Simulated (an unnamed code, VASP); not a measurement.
**Cross-check of CdO (Monteponite) between VASP and the unnamed code**

Aim: how closely do two programs agree when they are given the same cell, functional and k mesh?

Method: plane waves, with VASP 6.6.1 beside it; band structure at HSEsol, in the unnamed code.

### Step 1. Set-up

It takes space group Fm-3m (No. 225, cubic). The conventional cell has a = 4.699 Å, b = 4.699 Å, c = 4.699 Å, α = 90.00°, β = 90.00°, γ = 90.00°. Nearest to Cd lie 6 O at 2.35 Å. O has 6 Cd at 2.35 Å nearest. Farther neighbours and most contacts between anions are not listed.

Structure file:

```cif
data_structure
_symmetry_space_group_name_H-M 'P 1'
_symmetry_Int_Tables_number 1
_cell_length_a 3.3227
_cell_length_b 3.3227
_cell_length_c 3.3227
_cell_angle_alpha 60.000
_cell_angle_beta 60.000
_cell_angle_gamma 60.000
_cell_volume 25.94
loop_
_atom_site_label
_atom_site_type_symbol
_atom_site_fract_x
_atom_site_fract_y
_atom_site_fract_z
_atom_site_occupancy
Cd1 Cd 0.00000 0.00000 0.00000 1
O2 O 0.50000 0.50000 0.50000 1
```

### Step 2. The unnamed code: band structure, HSEsol

The unnamed code runs on its default PAW (the set named soft_2) files.

The same path points are solved in both programs, so levels can be compared one by one.

Input file input.yaml:

```yaml
crystal:
  lattice:
    - [0.0, 2.3495, 2.3495]
    - [2.3495, 0.0, 2.3495]
    - [2.3495, 2.3495, 0.0]
  atoms:
    - { symbol: Cd, position: [0.0, 0.0, 0.0] }
    - { symbol: O, position: [0.5, 0.5, 0.5] }
hamiltonian:
  xc:
    exchange: hjs_pbesol
    correlation: pbesol
    exx: { coeff: 0.25, omega: 0.2 }
  pseudopotentials: { kind: paw }
kpoints:
  mp_grid: { grid: [5, 5, 5] }
  band_path:
    path:
      - [0.0, 0.0, 0.0]
      - [0.5, 0.0, 0.5]
      - [0.5, 0.2, 0.7]
      - [0.4, 0.35, 0.75]
      - [0.15, 0.15, 0.3]
      - [0.2, 0.2, 0.2]
      - [0.5, 0.5, 0.5]
      - [0.55, 0.4, 0.55]
      - [0.6, 0.25, 0.65]
      - [0.5, 0.25, 0.75]
      - [0.5, 0.5, 0.5]
      - [0.375, 0.375, 0.75]
      - [0.5, 0.0, 0.5]
    npoints: 1
scf:
  occupations: { method: gaussian, width: 0.02 }
  n_extra_bands: 7
output:
  forces: true
  stress: true
  eigenvalues: true
  write_density: true
  write_potential: true
  elf: true
  volumetric_format: npy
```

The run is started by

```sh
$ dft run input.yaml --threads 4 --pin off --max-ram 9216MiB --backend cpu --events-out ev --progress --plain --runs-dir out
```

Numbers of over 12 decimals in the logs are rounded to 6 here.

The program printed:

```text
Warning: output.stress: scf.convergence.dr2_threshold = 1e-7 eV (the SCF's general default) is looser than the 2e-10 eV advised for a printed stress (1e-10 eV for each atom of the cell: 2). What an SCF threshold leaves in a stress goes as its square root, and in the free energy as the threshold itself, and one threshold admits the most on a small cell: [figures from the program's tests cut] Set scf.convergence.dr2_threshold to 2e-10 eV or tighter. The threshold is an SCF's pass mark: one that does not reach it within its budget of iterations ends unconverged, or closes short of it on a stop that the run arms, and scf.convergence.dr2_threshold's page says what that costs each kind of run
Warning: output.stress: scf.exx.energy_threshold = 1e-6 eV is looser than the 2e-8 eV advised for a stress under a hybrid functional (1e-8 eV for each atom of the cell: 2). Every SCF of the exchange loop can meet its threshold on dr2 while the loop round them stops early: no threshold on dr2 bounds what that leaves in the stress. Set scf.exx.energy_threshold to 2e-8 eV or tighter. The threshold is the loop's pass mark: a loop that does not reach it within its budget of cycles ends unconverged, and scf.exx.energy_threshold's page has the law
scf.n_extra_bands = 7 over 13 filled bands (N_el = 26.0): the run solves 20 bands
Engine: dft, aarch64-unknown-linux-gnu
Pseudopotentials: kind: paw
Pseudopotential: Cd, paw, valence charge 20, recommended cutoff 420 eV (normal), Cd.paw
Pseudopotential: O, paw, valence charge 6, recommended cutoff 420 eV (normal), O.paw
Functional definition: unnamed
  parameter a_1 = 0.25
  parameter omega_1 = 0.2/angstrom
  exchange = pbe_x(mu = 0.123457) + (-a_1)*hjs_pbesol_x_sr(omega_1) + a_1*exact_x_sr(omega_1)
  correlation = pbe_c(beta = 0.046)
Crystal: 2 atoms, lattice volume = 25.939 Å³
Basis set: ecut = 420 eV, 531 PW (Γ), exchange–correlation on 48×48×48 points (8 copies of the dense FFT grid, shifted against one another)
Bands: 20, of which v1, the nominal top of the filled ones, is band 13 counted from 1 (12 counted from 0)
Symmetry: 48 space group operations
Space group: Fm-3m (ITA 225), of the structure as read, at distance tolerance 3.0e-5 Å
k-points: 10 of 125
Non-local potential: Cd, projectors of the file, l = 0: 3, l = 1: 2, l = 2: 2, l = 3: 1
Non-local potential: O, projectors of the file, l = 0: 2, l = 1: 2, l = 2: 1
PAW form: soft (Blöchl's): semilocal exchange-correlation on the pseudo side does not see the compensation charge
PAW frozen core: Cd, regenerated for the run's functional, and the local potential with it (the file was generated under x = pbe(κ = 0.804, μ = 0.219515), c = pbe(β = 0.066725))
PAW frozen core: O, regenerated for the run's functional, and the local potential with it (the file was generated under x = pbe(κ = 0.804, μ = 0.219515), c = pbe(β = 0.066725))
PAW one-centre angular grid: Cd, 590 points (default); XC on 64 Gauss nodes
PAW one-centre angular grid: O, 110 points (default); XC on 64 Gauss nodes
Initial density: superposition of atomic densities (neutral atoms: chi_scale 0, normalization atom), corrected by the library's trained network
Initial wavefunctions: pseudopotential atomic-orbital guess
Functional: x = pbesol(κ = 0.804, μ = 0.123457), c = pbesol(β = 0.046), warm-up for x = hjs_pbesol + 0.25 (exact − hjs_pbesol) at short range (ω = 0.2 Å⁻¹), c = pbesol(β = 0.046)
SCF iter   1: F=—  HF=-8744.495647 eV  |F-HF|=—  |Δ(HF+E_count)|=         —  Δρ=1.70e-2  dr2=6.28e-2  ethr=1.77e-3  ⟨swp⟩=9.1  Hψ=930  notcnv=0
preconditioner: auto → none  [insulator: Δε(μ)=1.934 eV  Ē_g=19.809 eV  σ=0.020 eV  W_gap=0.95  n_scr=14 (ndim 8)  ℏωp=30.9 eV  f_vac=0.000  D(μ)=2.40/eV (n_scr^D=26)]
SCF iter   2: F=—  HF=-8744.480602 eV  |F-HF|=—  |Δ(HF+E_count)|=   1.50e-2  Δρ=5.77e-3  dr2=8.92e-3  ethr=2.42e-4  ⟨swp⟩=3.0  Hψ=416  notcnv=0  defer=3
iter 3 solved again at ethr=7.21e-7 eV; its pass at ethr=3.43e-5 eV (dr2=1.88e-4 eV) is discarded
SCF iter   3: F=—  HF=-8744.478720 eV  |F-HF|=—  |Δ(HF+E_count)|=   1.88e-3  Δρ=1.02e-3  dr2=1.61e-4  ethr=7.21e-7  ⟨swp⟩=3.1  Hψ=816  notcnv=0  defer=1
eigensolver tolerance schedule: the retry pair's looser diagonalisation over-reported the residual by 0.16 of it (diagonalisation noise at 0.17 of the residual, at the tolerance the schedule requests for it); recorded, not acted on — ethr = c·dr2/N_el stays at c = 1.0e-1
SCF iter   4: F=—  HF=-8744.478674 eV  |F-HF|=—  |Δ(HF+E_count)|=   4.60e-5  Δρ=2.85e-4  dr2=1.09e-5  ethr=6.21e-7  ⟨swp⟩=3.1  Hψ=382  notcnv=0  defer=1
SCF iter   5: F=—  HF=-8744.478674 eV  |F-HF|=—  |Δ(HF+E_count)|=   5.73e-7  Δρ=2.26e-5  dr2=1.19e-7  ethr=4.19e-8  ⟨swp⟩=2.9  Hψ=344  notcnv=0  defer=1
SCF iter   6: F=—  HF=-8744.478674 eV  |F-HF|=—  |Δ(HF+E_count)|=   9.77e-9  Δρ=5.24e-6  dr2=3.39e-9  ethr=4.57e-10  ⟨swp⟩=3.5  Hψ=413  notcnv=0  defer=1
SCF iter   7: F=-8744.478674 eV  HF=-8744.478674 eV  |F-HF|=2.15e-10  |Δ(HF+E_count)|=   2.00e-9  Δρ=1.24e-6  dr2=2.31e-10  ethr=1.30e-11  ⟨swp⟩=3.1  Hψ=357  notcnv=0  defer=1
SCF 1 converged in 7 iterations: F = -8744.478674 eV  dr2 = 2.31e-10
  greatest PAW one-centre occupation: 1.000 electrons in one spin orbital (limit 2), on the Cd atom at site 0 (counted from 0), in its partial waves of l = 0
Initial density: handed on by an earlier stage of this run
Initial wavefunctions: those handed on with the density
Functional: x = hjs_pbesol + 0.25 (exact − hjs_pbesol) at short range (ω = 0.2 Å⁻¹), c = pbesol(β = 0.046)
Exchange kernel: α = 0.2500, screened, ω = 0.2000 Å⁻¹, Wigner–Seitz truncation, v(0) = 1109.1497 eV·Å³, q-mesh 5×5×5, nearest image of the exchange supercell L = 16.61 Å, pair-density grid 15×15×15, without the augmentation charges, whose exchange is taken in its separable form by FFT convolution over the k-point mesh (sized by the pseudopotential files, 20×20×20 at the most), smooth part of the exact exchange by density-matrix convolution
Frozen-core exchange: fock
iter 1 solved again at ethr=2.28e-4 eV; its pass at ethr=1.00e-1 eV (dr2=5.92e-2 eV) is discarded
SCF iter   1: F=—  HF=-8769.074920 eV  |F-HF|=—  |Δ(HF+E_count)|=         —  Δρ=1.49e-2  dr2=6.14e-2  ethr=2.28e-4  ⟨swp⟩=3.0  Hψ=822  notcnv=0
preconditioner: auto → none  [insulator: Δε(μ)=0.914 eV  Ē_g=22.564 eV  σ=0.020 eV  W_gap=1.00  n_scr=14 (ndim 8)  ℏωp=30.9 eV  f_vac=0.000  D(μ)=0.00/eV (n_scr^D=0)]
SCF iter   2: F=—  HF=-8769.071201 eV  |F-HF|=—  |Δ(HF+E_count)|=   3.72e-3  Δρ=8.07e-3  dr2=7.03e-3  ethr=2.20e-4  ⟨swp⟩=3.2  Hψ=490  notcnv=0
SCF iter   3: F=—  HF=-8769.070716 eV  |F-HF|=—  |Δ(HF+E_count)|=   4.84e-4  Δρ=3.36e-3  dr2=9.61e-4  ethr=2.53e-5  ⟨swp⟩=2.4  Hψ=404  notcnv=0  defer=2
SCF iter   4: F=—  HF=-8769.070416 eV  |F-HF|=—  |Δ(HF+E_count)|=   3.01e-4  Δρ=8.10e-4  dr2=1.68e-4  ethr=3.68e-6  ⟨swp⟩=3.2  Hψ=444  notcnv=0
SCF iter   5: F=-8769.070357 eV  HF=-8769.070359 eV  |F-HF|=1.71e-6  |Δ(HF+E_count)|=   5.65e-5  Δρ=9.62e-5  dr2=2.07e-6  ethr=6.30e-7  ⟨swp⟩=2.9  Hψ=361  notcnv=0
SCF 2 stopped early in 5 iterations: F = -8769.070357 eV  dr2 = 2.07e-6
  greatest PAW one-centre occupation: 1.001 electrons in one spin orbital (limit 2), on the Cd atom at site 0 (counted from 0), in its partial waves of l = 1
hybrid outer 1: dexx = +1.530e-2 eV, tail = 3.80e-5 eV
Exchange kernel: α = 0.2500, screened, ω = 0.2000 Å⁻¹, Wigner–Seitz truncation, v(0) = 1109.1497 eV·Å³, q-mesh 5×5×5, nearest image of the exchange supercell L = 16.61 Å, pair-density grid 15×15×15, without the augmentation charges, whose exchange is taken in its separable form by FFT convolution over the k-point mesh (sized by the pseudopotential files, 20×20×20 at the most), smooth part of the exact exchange by density-matrix convolution
Frozen-core exchange: fock
SCF iter   1: F=—  HF=-8769.070326 eV  |F-HF|=—  |Δ(HF+E_count)|=         —  Δρ=6.64e-5  dr2=4.01e-7  ethr=7.31e-7  ⟨swp⟩=3.8  Hψ=468  notcnv=0
preconditioner: auto → none  [insulator: Δε(μ)=0.961 eV  Ē_g=22.480 eV  σ=0.020 eV  W_gap=1.00  n_scr=14 (ndim 8)  ℏωp=30.9 eV  f_vac=0.004  D(μ)=0.00/eV (n_scr^D=0)]
SCF iter   2: F=—  HF=-8769.070327 eV  |F-HF|=—  |Δ(HF+E_count)|=   4.62e-7  Δρ=4.84e-5  dr2=2.03e-7  ethr=1.42e-9  ⟨swp⟩=4.0  Hψ=484  notcnv=0
SCF iter   3: F=—  HF=-8769.070327 eV  |F-HF|=—  |Δ(HF+E_count)|=   3.17e-8  Δρ=1.31e-5  dr2=3.57e-8  ethr=7.64e-10  ⟨swp⟩=3.1  Hψ=360  notcnv=0
SCF iter   4: F=-8769.070327 eV  HF=-8769.070327 eV  |F-HF|=3.79e-9  |Δ(HF+E_count)|=   1.02e-8  Δρ=5.05e-6  dr2=4.19e-9  ethr=1.31e-10  ⟨swp⟩=2.6  Hψ=363  notcnv=0  defer=5
SCF 3 converged in 4 iterations: F = -8769.070327 eV  dr2 = 4.19e-9
  Residual-converged pass: ⟨swp⟩=3.0  Hψ=381  notcnv=0  max |occ|·‖R‖ = 2.4e-6 eV (tolerance 2.4e-6 eV)  dr2=4.01e-9  dr2_onsite=4.23e-10  max |Δocc| = 1.9e-259
hybrid outer 2: dexx = +4.572e-7 eV, tail = 3.17e-8 eV, Δε = 4.63e-3 eV (about 1.63e-4 eV left of the loop's levels)
NSCF: frozen V_eff on 13 k-points
hybrid SCF converged: 2 outer / 9 inner (+7 warm-up), last move |dexx| = 4.57e-7 eV, tail = 3.17e-8 eV
Stability not checked: this state was not tested for a lower state beside it, because the functional holds exact exchange (a hybrid, or Hartree-Fock), whose exchange loop this test does not read (fock_operator; see scf.lower_state_search)
Free energy (F): -8769.070327 eV
Frozen-core exchange: fock
Harris-Foulkes:  -8769.070327 eV  (|F-HF|=3.79e-9)
Internal energy: -8769.070327 eV  (E = F + TS)
E sigma→0 (E₀):  -8769.070327 eV
Fermi energy:    11.887322 eV
--- Per-component energies (eV) ---
  E_band       = -423.302963
  E_kinetic    = 681.012543
  E_local      = -3039.995079  (includes V_loc(G=0)·N_el)
  E_nonlocal   = 87.311792
  E_hartree    = 1408.190524
  E_xc         = -198.106816
  E_vxc        = -248.698491  (∫ρ·V_xc dr)
  E_exx        = -107.951139  (= α·E_x^exact, valence–valence)
  E_paw        = -4135.582203  (= ΣΔE_a)
  E_vpaw       = -503.417461  (= ΣTr[D̂ρ^β])
  E_aug_tail   = 0.002372  (compensation charges beyond the density's cutoff)
  E_ewald      = -3463.600073
  E_core_change = -0.352249  (= ΣΔE_core)
  E_smearing   = -0.000000  (= −TS)
  E_closure    = 0.000001  (closes the sum)
  Σ components = -8769.070327   (vs F -8769.070327, Δ=0.00e0)
--- Forces (eV/Å), atoms counted from 1 ---
  atom   1  Cd    -0.00000000     0.00000000     0.00000000
  atom   2  O      0.00000000    -0.00000000     0.00000000
  max |Σ_I F_I| component: 1.52e-29 eV/Å
--- Stress (GPa, compression-positive) ---
       -4.275466       0.000000       0.000000
       -0.000000      -4.275466       0.000000
        0.000000       0.000000      -4.275466
  P = ⅓ Tr σ = -4.2755 GPa (-42.755 kbar)
--- Band table (eV; the first three rows and the last of 10) ---
  k-point 0: bands = [... 9 lower, 4.2603, 10.1258, 10.1258, 10.1258, 12.3672, 27.4867, 30.2310, 30.2310, ... 3 higher]
  k-point 1: bands = [... 9 lower, 4.2352, 8.3353, 10.6329, 10.6329, 14.7865, 24.4195, 27.9717, 27.9717, ... 3 higher]
  k-point 2: bands = [... 9 lower, 4.5144, 7.4342, 11.4063, 11.4063, 17.0301, 21.2206, 25.4657, 25.4657, ... 3 higher]
  k-point 9: bands = [... 9 lower, 4.7288, 7.9519, 8.7766, 10.1453, 19.1157, 21.3503, 22.4611, 25.1605, ... 3 higher]
```

Wall time 14 s (4 threads of Arm Neoverse V1, shared host); peak memory 0.62 GiB; 48 s of CPU time.

The column dr2 measures how far the density is from self-consistency, as an energy; F and HF (Harris–Foulkes) agree once it is small.

(Continued in part 2 of 2.)

[Lines on the potential files, build, host, timing and source positions are cut from VASP's logs without a mark.]

[Logs are printed without paths, hosts, clocks, repeated set-up lines and the standing remarks that a program may print on its own settings, such as how far it seeks lower states.]

[Hosts, paths, dates, database ids (printed as entryN), source tags and the programs' standing remarks are cut or masked in the printed files.]
